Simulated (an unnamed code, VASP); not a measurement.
**Cross-check of Ca (fcc) between VASP and the unnamed code**

One calculation is typed for both programs; each brings its own data sets. How far apart do they land? The cell is taken from a series of runs on this material, whose earlier steps may have relaxed, scaled, displaced or heated it; both programs get it as it stands.

Main program and level: unnamed code; plane waves, with VASP 6.6.1 beside it; B3LYP.

## Step 1: The starting structure

Symmetry: Fm-3m, No. 225, cubic system. Conventional cell: a = 5.455 Å, b = 5.455 Å, c = 5.455 Å, α = 90.00°, β = 90.00°, γ = 90.00°. Ca has 12 Ca at 3.86 Å nearest.

Coordinates:

```cif
data_structure
_symmetry_space_group_name_H-M 'P 1'
_symmetry_Int_Tables_number 1
_cell_length_a 3.8575
_cell_length_b 3.8575
_cell_length_c 3.8575
_cell_angle_alpha 60.000
_cell_angle_beta 60.000
_cell_angle_gamma 60.000
_cell_volume 40.59
loop_
_atom_site_label
_atom_site_type_symbol
_atom_site_fract_x
_atom_site_fract_y
_atom_site_fract_z
_atom_site_occupancy
Ca1 Ca 0.00000 0.00000 0.00000 1
```

## Step 2: unnamed code: single point, B3LYP

The unnamed code runs on its default PAW (the set named soft_2) files.

A single point takes one fixed geometry, so differences don't come from the geometry; what else differs is listed under the comparison.

Input file input.yaml:

```yaml
crystal:
  lattice:
    - [0.0, 2.7276619865, 2.7276619865]
    - [2.7276619865, 0.0, 2.7276619865]
    - [2.7276619865, 2.7276619865, 0.0]
  atoms:
    - { symbol: Ca, position: [0.0, 0.0, 0.0] }
basis:
  ecutwfc: 420
  xc_grid: 2
hamiltonian:
  xc: b3lyp
kpoints:
  mp_grid: { grid: [7, 7, 7] }
scf:
  occupations: { method: fermi_dirac, width: 0.05 }
  max_iter: 150
output:
  forces: true
  stress: true
checkpoint:
  write: "../Ca.b3lyp.run"
  compress: false
  write_wavefunctions: false
  write_every: 100000
```

The run is started by

```bash
$ dft run input.yaml --threads 8 --pin off --max-ram 13189MiB --backend cpu --events-out ev --progress --plain --runs-dir out
```

Numbers of over 12 decimals in the logs are rounded to 6 here.

The log of the run:

```text
Warning: output.stress: scf.convergence.dr2_threshold = 1e-7 eV (the SCF's general default) is looser than the 1e-10 eV advised for a printed stress (1e-10 eV for each atom of the cell: 1). What an SCF threshold leaves in a stress goes as its square root, and in the free energy as the threshold itself, and one threshold admits the most on a small cell: [figures from the program's tests cut] Set scf.convergence.dr2_threshold to 1e-10 eV or tighter. The threshold is an SCF's pass mark: one that does not reach it within its budget of iterations ends unconverged, or closes short of it on a stop that the run arms, and scf.convergence.dr2_threshold's page says what that costs each kind of run
Warning: output.stress: scf.exx.energy_threshold = 1e-6 eV is looser than the 1e-8 eV advised for a stress under a hybrid functional (1e-8 eV for each atom of the cell: 1). Every SCF of the exchange loop can meet its threshold on dr2 while the loop round them stops early: no threshold on dr2 bounds what that leaves in the stress. Set scf.exx.energy_threshold to 1e-8 eV or tighter. The threshold is the loop's pass mark: a loop that does not reach it within its budget of cycles ends unconverged, and scf.exx.energy_threshold's page has the law
Engine: dft, aarch64-unknown-linux-gnu
Pseudopotentials: kind: paw
Pseudopotential: Ca, paw, valence charge 10, recommended cutoff 420 eV (normal), Ca.paw
Functional definition: B3LYP
  parameter a0 = 0.2
  parameter ax = 0.72
  parameter ac = 0.81
  exchange = (1 - a0 - ax)*slater_x + ax*b88_x + a0*exact_x
  correlation = (1 - ac)*vwn_rpa_c + ac*lyp_c
Crystal: 1 atoms, lattice volume = 40.588 Å³
Basis set: ecut = 420 eV, 821 PW (Γ), exchange–correlation on 54×54×54 points (8 copies of the dense FFT grid, shifted against one another)
Bands: 9, of which v1, the nominal top of the filled ones, is band 5 counted from 1 (4 counted from 0)
Symmetry: 48 space group operations
Space group: Fm-3m (ITA 225), of the structure as read, at distance tolerance 3.4e-5 Å
k-points: 20 of 343
Non-local potential: Ca, projectors of the file, l = 0: 3, l = 1: 2, l = 2: 2
PAW form: soft (Blöchl's): semilocal exchange-correlation on the pseudo side does not see the compensation charge
PAW frozen core: Ca, regenerated for the run's functional, and the local potential with it (the file was generated under x = pbe(κ = 0.804, μ = 0.219515), c = pbe(β = 0.066725))
PAW one-centre angular grid: Ca, 110 points (default); XC on 64 Gauss nodes
Initial density: superposition of atomic densities (neutral atoms: chi_scale 0, normalization atom), corrected by the library's trained network
Initial wavefunctions: pseudopotential atomic-orbital guess
Functional: x = 0.1 slater + 0.9 b88, c = 0.19 vwn_rpa + 0.81 lyp, warm-up for x = 0.08 slater + 0.72 b88 + 0.2 exact, c = 0.19 vwn_rpa + 0.81 lyp
SCF iter   1: F=—  HF=-1821.581450 eV  |F-HF|=—  |Δ(HF+E_count)|=         —  Δρ=3.00e-3  dr2=2.27e-3  ethr=1.77e-3  ⟨swp⟩=10.5  Hψ=1050  notcnv=0
preconditioner: auto → none  [metal: Δε(μ)=0.044 eV  Ē_g=3.425 eV  σ=0.050 eV  W_gap=0.21  n_scr=8 (ndim 8)  ℏωp=8.2 eV  f_vac=0.000  D(μ)=1.72/eV (n_scr^D=14)  sad-step TF]
SCF iter   2: F=—  HF=-1821.582055 eV  |F-HF|=—  |Δ(HF+E_count)|=   6.05e-4  Δρ=1.78e-3  dr2=9.78e-4  ethr=2.27e-5  ⟨swp⟩=3.7  Hψ=448  notcnv=0  defer=4
iter 3 solved again at ethr=2.06e-7 eV; its pass at ethr=9.78e-6 eV (dr2=2.06e-5 eV) is discarded
SCF iter   3: F=—  HF=-1821.582642 eV  |F-HF|=—  |Δ(HF+E_count)|=   5.87e-4  Δρ=2.24e-4  dr2=1.94e-5  ethr=2.06e-7  ⟨swp⟩=3.6  Hψ=776  notcnv=0  defer=1
SCF iter   4: F=—  HF=-1821.582684 eV  |F-HF|=—  |Δ(HF+E_count)|=   4.23e-5  Δρ=4.99e-5  dr2=1.39e-6  ethr=1.94e-7  ⟨swp⟩=3.1  Hψ=320  notcnv=0
SCF iter   5: F=—  HF=-1821.582687 eV  |F-HF|=—  |Δ(HF+E_count)|=   2.65e-6  Δρ=8.65e-6  dr2=3.57e-8  ethr=1.39e-8  ⟨swp⟩=4.0  Hψ=355  notcnv=0
SCF iter   6: F=—  HF=-1821.582687 eV  |F-HF|=—  |Δ(HF+E_count)|=   1.99e-8  Δρ=2.87e-6  dr2=3.43e-9  ethr=3.57e-10  ⟨swp⟩=4.0  Hψ=400  notcnv=0
SCF iter   7: F=-1821.582687 eV  HF=-1821.582687 eV  |F-HF|=1.77e-11  |Δ(HF+E_count)|=   1.06e-9  Δρ=3.09e-7  dr2=1.70e-11  ethr=3.43e-11  ⟨swp⟩=3.7  Hψ=396  notcnv=0
SCF 1 converged in 7 iterations: F = -1821.582687 eV  dr2 = 1.70e-11
  greatest PAW one-centre occupation: 0.996 electrons in one spin orbital (limit 2), on the Ca atom at site 0 (counted from 0), in its partial waves of l = 0
Initial density: handed on by an earlier stage of this run
Initial wavefunctions: those handed on with the density
Functional: x = 0.08 slater + 0.72 b88 + 0.2 exact, c = 0.19 vwn_rpa + 0.81 lyp
Frozen-core exchange: fock
iter 1 solved again at ethr=2.47e-5 eV; its pass at ethr=1.00e-1 eV (dr2=2.47e-3 eV) is discarded
SCF iter   1: F=—  HF=-1822.769666 eV  |F-HF|=—  |Δ(HF+E_count)|=         —  Δρ=2.75e-3  dr2=1.04e-2  ethr=2.47e-5  ⟨swp⟩=5.5  Hψ=1009  notcnv=0
eigensolver tolerance schedule calibrated: the retry pair's looser diagonalisation under-reported the residual by θ = 0.60 (0.17/decade); ethr = c·dr2/N_el runs at the constant in force after the calibration composes with the one it found (an armed cap, an earlier calibration), c = 3.6e-2
preconditioner: auto → none  [insulator: Δε(μ)=0.244 eV  Ē_g=4.830 eV  σ=0.050 eV  W_gap=0.84  n_scr=8 (ndim 8)  ℏωp=8.2 eV  f_vac=0.000  D(μ)=0.42/eV (n_scr^D=0)]
[...]
SCF 2 converged in 4 iterations: F = -1822.766591 eV  dr2 = 7.58e-8
  greatest PAW one-centre occupation: 0.997 electrons in one spin orbital (limit 2), on the Ca atom at site 0 (counted from 0), in its partial waves of l = 0
hybrid outer 1: dexx = +1.091e-2 eV, tail = 8.48e-3 eV
Frozen-core exchange: fock
[...]
preconditioner: auto → none  [insulator: Δε(μ)=0.444 eV  Ē_g=4.803 eV  σ=0.050 eV  W_gap=0.98  n_scr=8 (ndim 8)  ℏωp=8.2 eV  f_vac=0.000  D(μ)=0.07/eV (n_scr^D=0)]
[...]
SCF 3 stopped early in 3 iterations: F = -1822.781327 eV  dr2 = 1.54e-5
hybrid outer 2: dexx = +1.012e-3 eV, tail = 5.11e-4 eV, Δε = 1.78e-1 eV (about 1.28e-2 eV left of the loop's levels)
Frozen-core exchange: fock
[...]
preconditioner: auto → none  [insulator: Δε(μ)=0.499 eV  Ē_g=4.797 eV  σ=0.050 eV  W_gap=0.99  n_scr=8 (ndim 8)  ℏωp=8.2 eV  f_vac=0.000  D(μ)=0.04/eV (n_scr^D=0)]
[...]
SCF iter   4: F=—  HF=-1822.781373 eV  |F-HF|=—  |Δ(HF+E_count)|=   3.10e-5  Δρ=3.23e-5  dr2=1.18e-6  ethr=2.70e-9  ⟨swp⟩=4.5  Hψ=505  notcnv=0
SCF iter   5: F=—  HF=-1822.781373 eV  |F-HF|=—  |Δ(HF+E_count)|=   1.92e-7  Δρ=2.12e-5  dr2=6.41e-7  ethr=2.70e-9  ⟨swp⟩=2.1  Hψ=285  notcnv=0
SCF iter   6: F=—  HF=-1822.781373 eV  |F-HF|=—  |Δ(HF+E_count)|=   1.72e-7  Δρ=1.04e-6  dr2=2.97e-7  ethr=2.70e-9  ⟨swp⟩=3.3  Hψ=360  notcnv=0
SCF iter   7: F=—  HF=-1822.781374 eV  |F-HF|=—  |Δ(HF+E_count)|=   9.48e-7  Δρ=6.73e-6  dr2=9.01e-8  ethr=3.83e-12  ⟨swp⟩=5.5  Hψ=660  notcnv=0  defer=1
SCF iter   8: F=—  HF=-1822.781374 eV  |F-HF|=—  |Δ(HF+E_count)|=   3.83e-9  Δρ=3.79e-7  dr2=5.78e-8  ethr=3.83e-12  ⟨swp⟩=4.1  Hψ=409  notcnv=0
Mixer restart at iter 8: flushing history
SCF iter   9: F=—  HF=-1822.781374 eV  |F-HF|=—  |Δ(HF+E_count)|=   1.73e-7  Δρ=2.92e-6  dr2=1.71e-8  ethr=1.20e-12  ⟨swp⟩=5.3  Hψ=474  notcnv=0  defer=1
SCF iter  10: F=-1822.781374 eV  HF=-1822.781374 eV  |F-HF|=3.50e-10  |Δ(HF+E_count)|=   3.43e-8  Δρ=1.60e-6  dr2=4.07e-9  ethr=1.20e-12  ⟨swp⟩=4.9  Hψ=450  notcnv=0  defer=1
SCF 4 converged in 10 iterations: F = -1822.781374 eV  dr2 = 4.07e-9
  Residual-converged pass: ⟨swp⟩=2.0  Hψ=241  notcnv=0  max |occ|·‖R‖ = 2.1e-6 eV (tolerance 2.4e-6 eV)  dr2=4.07e-9  dr2_onsite=8.54e-12  max |Δocc| = 4.5e-15
hybrid outer 3: dexx = +9.095e-6 eV, tail = 2.05e-6 eV, Δε = 6.05e-3 eV (about 1.34e-4 eV left of the loop's levels)
Frozen-core exchange: fock
SCF iter   1: F=—  HF=-1822.781374 eV  |F-HF|=—  |Δ(HF+E_count)|=         —  Δρ=2.13e-6  dr2=3.56e-9  ethr=1.33e-9  ⟨swp⟩=5.0  Hψ=447  notcnv=0
preconditioner: auto → none  [insulator: Δε(μ)=0.498 eV  Ē_g=4.799 eV  σ=0.050 eV  W_gap=0.99  n_scr=8 (ndim 8)  ℏωp=8.2 eV  f_vac=0.000  D(μ)=0.04/eV (n_scr^D=0)]
SCF iter   2: F=-1822.781374 eV  HF=-1822.781374 eV  |F-HF|=2.75e-10  |Δ(HF+E_count)|=   1.74e-9  Δρ=1.38e-6  dr2=1.42e-9  ethr=3.18e-11  ⟨swp⟩=2.5  Hψ=298  notcnv=0  defer=2
SCF 5 converged in 2 iterations: F = -1822.781374 eV  dr2 = 1.42e-9
  Residual-converged pass: ⟨swp⟩=2.7  Hψ=287  notcnv=0  max |occ|·‖R‖ = 2.2e-6 eV (tolerance 2.4e-6 eV)  dr2=1.43e-9  dr2_onsite=6.83e-12  max |Δocc| = 2.3e-13
hybrid outer 4: dexx = +1.769e-9 eV, tail = 2.86e-9 eV, Δε = 6.07e-5 eV (about 4.76e-5 eV left of the loop's levels), ΔF = 5.97e-30 eV/Å (tail inf)
hybrid SCF converged: 4 outer / 19 inner (+7 warm-up), last move |dexx| = 1.77e-9 eV, tail = 2.86e-9 eV
Stability not checked: this state was not tested for a lower state beside it, because the functional holds exact exchange (a hybrid, or Hartree-Fock), whose exchange loop this test does not read (fock_operator; see scf.lower_state_search)
Free energy (F): -1822.781374 eV
Frozen-core exchange: fock
Harris-Foulkes:  -1822.781374 eV  (|F-HF|=2.75e-10)
Internal energy: -1822.780738 eV  (E = F + TS)
E sigma→0 (E₀):  -1822.781056 eV
Entropy (-TS):   -0.000636 eV (-0.636 meV/atom)
Fermi energy:    5.541887 eV
--- Per-component energies (eV) ---
  E_band       = -190.340576
  E_kinetic    = 275.524932
  E_local      = -836.066509  (includes V_loc(G=0)·N_el)
  E_nonlocal   = 64.493278
  E_hartree    = 278.745826
  E_xc         = -110.806770
  E_vxc        = -137.517620  (∫ρ·V_xc dr)
  E_exx        = -25.519000  (= α·E_x^exact, valence–valence)
  E_paw        = -863.971420  (= ΣΔE_a)
  E_vpaw       = -63.228444  (= ΣTr[D̂ρ^β])
  E_aug_tail   = -0.000005  (compensation charges beyond the density's cutoff)
  E_ewald      = -605.100529
  E_core_change = -0.080540  (= ΣΔE_core)
  E_smearing   = -0.000636  (= −TS)
  E_closure    = -0.000000  (closes the sum)
  Σ components = -1822.781374   (vs F -1822.781374, Δ=0.00e0)
--- Forces (eV/Å), atoms counted from 1 ---
  atom   1  Ca     0.00000000    -0.00000000    -0.00000000
  max |Σ_I F_I| component: 6.05e-30 eV/Å
--- Stress (GPa, compression-positive) ---
        1.337089      -0.000000       0.000000
       -0.000000       1.337089       0.000000
        0.000000      -0.000000       1.337089
  P = ⅓ Tr σ = 1.3371 GPa (13.371 kbar)
--- Band table (eV; the first three rows and the last of 20) ---
  k-point 0: bands = ["-39.8382", "-19.6099", "-19.6099", "-19.6099", "0.4184", "8.7173", "8.7173"]
  k-point 1: bands = ["-39.8350", "-19.6422", "-19.6141", "-19.6141", "0.8196", "8.3048", "8.8360"]
  k-point 2: bands = ["-39.8279", "-19.7134", "-19.6235", "-19.6235", "1.9726", "7.3525", "8.8009"]
  k-point 19: bands = ["-39.8165", "-19.7229", "-19.7139", "-19.6631", "5.7887", "6.5588", "6.7638"]
  guard bands above this table: 2 of the run's 9 bands. The solve was not asked for them (output.publish_guard_bands: true or output.eigenvalues: true publishes all)
```

The job ended after 9.7 s (8 threads of Arm Neoverse N1, shared host).

Reading the cycles: dr2 is the Hartree energy of the density residual (eV), the measure of convergence; HF is the Harris–Foulkes estimate of the energy, which meets the free energy F at convergence.

The run ends at a pressure of 1.34 GPa.

[end of part 1 of 2]

[Lines on the potential files, build, host, timing and source positions are cut from VASP's logs without a mark.]

[Logs are printed without paths, hosts, clocks, repeated set-up lines and the standing remarks that a program may print on its own settings, such as how far it seeks lower states.]

[Hosts, paths, dates, database ids (printed as entryN), source tags and the programs' standing remarks are cut or masked in the printed files.]

[VASP runs that did not converge can be left out without a line of their own.]
